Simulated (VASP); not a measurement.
## AlSi27C28 (a cell with a defect): single point with HSE06

Crystal: AlSi27C28 (a cell with a defect).

```
Al Si C
1.0
     1.54659    8.03635    0.00000
    -7.73298   -2.67878    0.00000
     0.00000    0.00000   10.12658
Al Si C
1 27 28
Direct
  0.33352 0.66665 0.93739
  0.19004 0.23817 0.93862
  0.62163 0.52625 0.93845
  0.04854 0.80994 0.93858
  0.47379 0.09498 0.93849
  0.90515 0.37850 0.93847
  0.76182 0.95152 0.93859
  0.52368 0.90465 0.43782
  0.38111 0.47647 0.43782
  0.81059 0.76200 0.43836
  0.23819 0.04859 0.43827
  0.66678 0.33340 0.43846
  0.09555 0.61901 0.43777
  0.95159 0.18956 0.43838
  0.28612 0.85617 0.68714
  0.14409 0.42984 0.68723
  0.57043 0.71424 0.68722
  0.00024 0.00008 0.68869
  0.42888 0.28605 0.68864
  0.85753 0.57148 0.68862
  0.71425 0.14284 0.68867
  0.28535 0.85832 0.18756
  0.14163 0.42671 0.18761
  0.57319 0.71463 0.18764
  0.00007 0.99985 0.18800
  0.42876 0.28646 0.18790
  0.85793 0.57130 0.18793
  0.71361 0.14212 0.18796
  0.33353 0.66677 0.74128
  0.19065 0.23832 0.75017
  0.61963 0.52446 0.75009
  0.04802 0.80962 0.75012
  0.47587 0.09517 0.75012
  0.90509 0.38074 0.75012
  0.76197 0.95237 0.75017
  0.52352 0.90443 0.24996
  0.38111 0.47648 0.24999
  0.81123 0.76176 0.25117
  0.23825 0.04922 0.25106
  0.66676 0.33330 0.25021
  0.09561 0.61885 0.24994
  0.95078 0.18868 0.25115
  0.28549 0.85824 0.49936
  0.14193 0.42723 0.49944
  0.57294 0.71472 0.49943
  0.00015 0.00005 0.50132
  0.42894 0.28635 0.50103
  0.85760 0.57122 0.50102
  0.71383 0.14263 0.50105
  0.28348 0.86555 0.00364
  0.13459 0.41730 0.00372
  0.58286 0.71665 0.00375
  0.00018 0.99972 0.00055
  0.43021 0.28854 0.00057
  0.85901 0.56987 0.00060
  0.71161 0.14111 0.00062
```

```
Program             : VASP 6.6.1
Task                : single point
Functional          : HSE06
Potentials or basis : VASP PAW PBE potentials, release 64 (Al, Si, C)
Cutoff              : 400 eV
k mesh              : 1 × 1 × 1
Occupations         : gaussian, width 0.01 eV
Spin                : collinear spin, ferromagnetic start
```

```json
{
  "Largest force": "0.471 eV/Å",
  "Band gap on the k mesh": "0.54 eV, direct",
  "Net moment": "1.00 μB per cell",
  "Site moments": "Al +0.00; Si -0.00, +0.00; C +0.02, +0.01, +0.05, +0.06, +0.07, +0.04 μB",
  "Valence electrons inside the program's atomic spheres": "Al 0.94; Si 1.70, 1.69; C 2.56, 2.53, 2.54, 2.55"
}
```

Forces in eV/Å, atoms in the order of the input:
```
Al  -0.112 -0.339 -0.208
Si  -0.139 -0.229 -0.183
Si  -0.003 -0.316 -0.153
Si  -0.026 -0.236 -0.198
Si  -0.094 -0.261 -0.130
Si  -0.197 -0.259 -0.180
Si  -0.165 -0.341 -0.246
Si   0.032  0.026  0.042
Si  -0.003  0.042  0.053
Si   0.031  0.052  0.026
Si   0.016  0.049  0.011
Si   0.017  0.048  0.034
Si   0.021  0.061  0.046
Si   0.026  0.054  0.000
Si   0.065  0.110 -0.208
Si   0.002  0.124 -0.222
Si   0.047  0.051 -0.236
Si   0.039  0.086 -0.199
Si   0.010  0.065 -0.187
Si   0.027  0.104 -0.194
Si   0.050  0.070 -0.193
Si  -0.055 -0.101 -0.064
Si  -0.033 -0.092 -0.037
Si  -0.036 -0.104  0.019
Si  -0.034 -0.078  0.010
Si  -0.022 -0.082 -0.059
Si  -0.012 -0.050 -0.056
Si  -0.024 -0.070 -0.044
C   -0.016 -0.050  0.101
C   -0.019 -0.033  0.130
C   -0.017 -0.037  0.131
C   -0.014 -0.047  0.131
C   -0.005 -0.037  0.123
C   -0.002 -0.033  0.123
C   -0.006 -0.036  0.136
C   -0.005  0.049  0.001
C    0.015  0.056 -0.004
C   -0.011  0.051 -0.023
C    0.036  0.014  0.026
C    0.009  0.028  0.004
C    0.013  0.017  0.003
C    0.018  0.036  0.015
C   -0.022 -0.030  0.062
C   -0.024 -0.057  0.071
C   -0.004 -0.046  0.080
C   -0.022 -0.051  0.091
C   -0.021 -0.047  0.089
C   -0.019 -0.036  0.072
C   -0.005 -0.051  0.075
C    0.045  0.365  0.189
C    0.089  0.259  0.205
C    0.131  0.387  0.236
C    0.256  0.225  0.206
C    0.058  0.189  0.141
C    0.013  0.236  0.184
C    0.104  0.296  0.157
```

Levels at points of the mesh, in eV from the valence-band top:
Spin up:
```csv
k point,band 109,band 110,band 111,band 112,band 113,band 114,band 115,band 116
"(0.00, 0.00, 0.00)",-0.64,-0.11,-0.06,-0.03,4.56,4.57,4.63,4.69
```
Spin down:
| k point | band 107 | band 108 | band 109 | band 110 | band 111 | band 112 | band 113 | band 114 | band 115 | band 116 |
| --- | --- | --- | --- | --- | --- | --- | --- | --- | --- | --- |
| (0.00, 0.00, 0.00) | -0.64 | -0.61 | -0.41 | -0.03 | 0.00 | 0.54 | 4.58 | 4.58 | 4.64 | 4.71 |

Core levels (eV, on the scale of the bands):
| atom | levels |
| --- | --- |
| 1 Al | 1s -1495.4, 2s -93.0, 2p -54.5 |
| 2 Si | 1s -1771.8, 2s -125.5, 2p -81.6 |
| 3 Si | 1s -1771.8, 2s -125.6, 2p -81.6 |
| 4 Si | 1s -1771.8, 2s -125.5, 2p -81.6 |
| 5 Si | 1s -1771.8, 2s -125.5, 2p -81.6 |
| 6 Si | 1s -1771.8, 2s -125.6, 2p -81.6 |

Wall time 97 s on 8 MPI ranks on Intel(R) Xeon(R) 6975P-C (Granite Rapids) (shared host), peak memory 0.39 GiB a rank.

Caveat: the PAW data sets were made with another functional, which shifts forces and pressure a little.
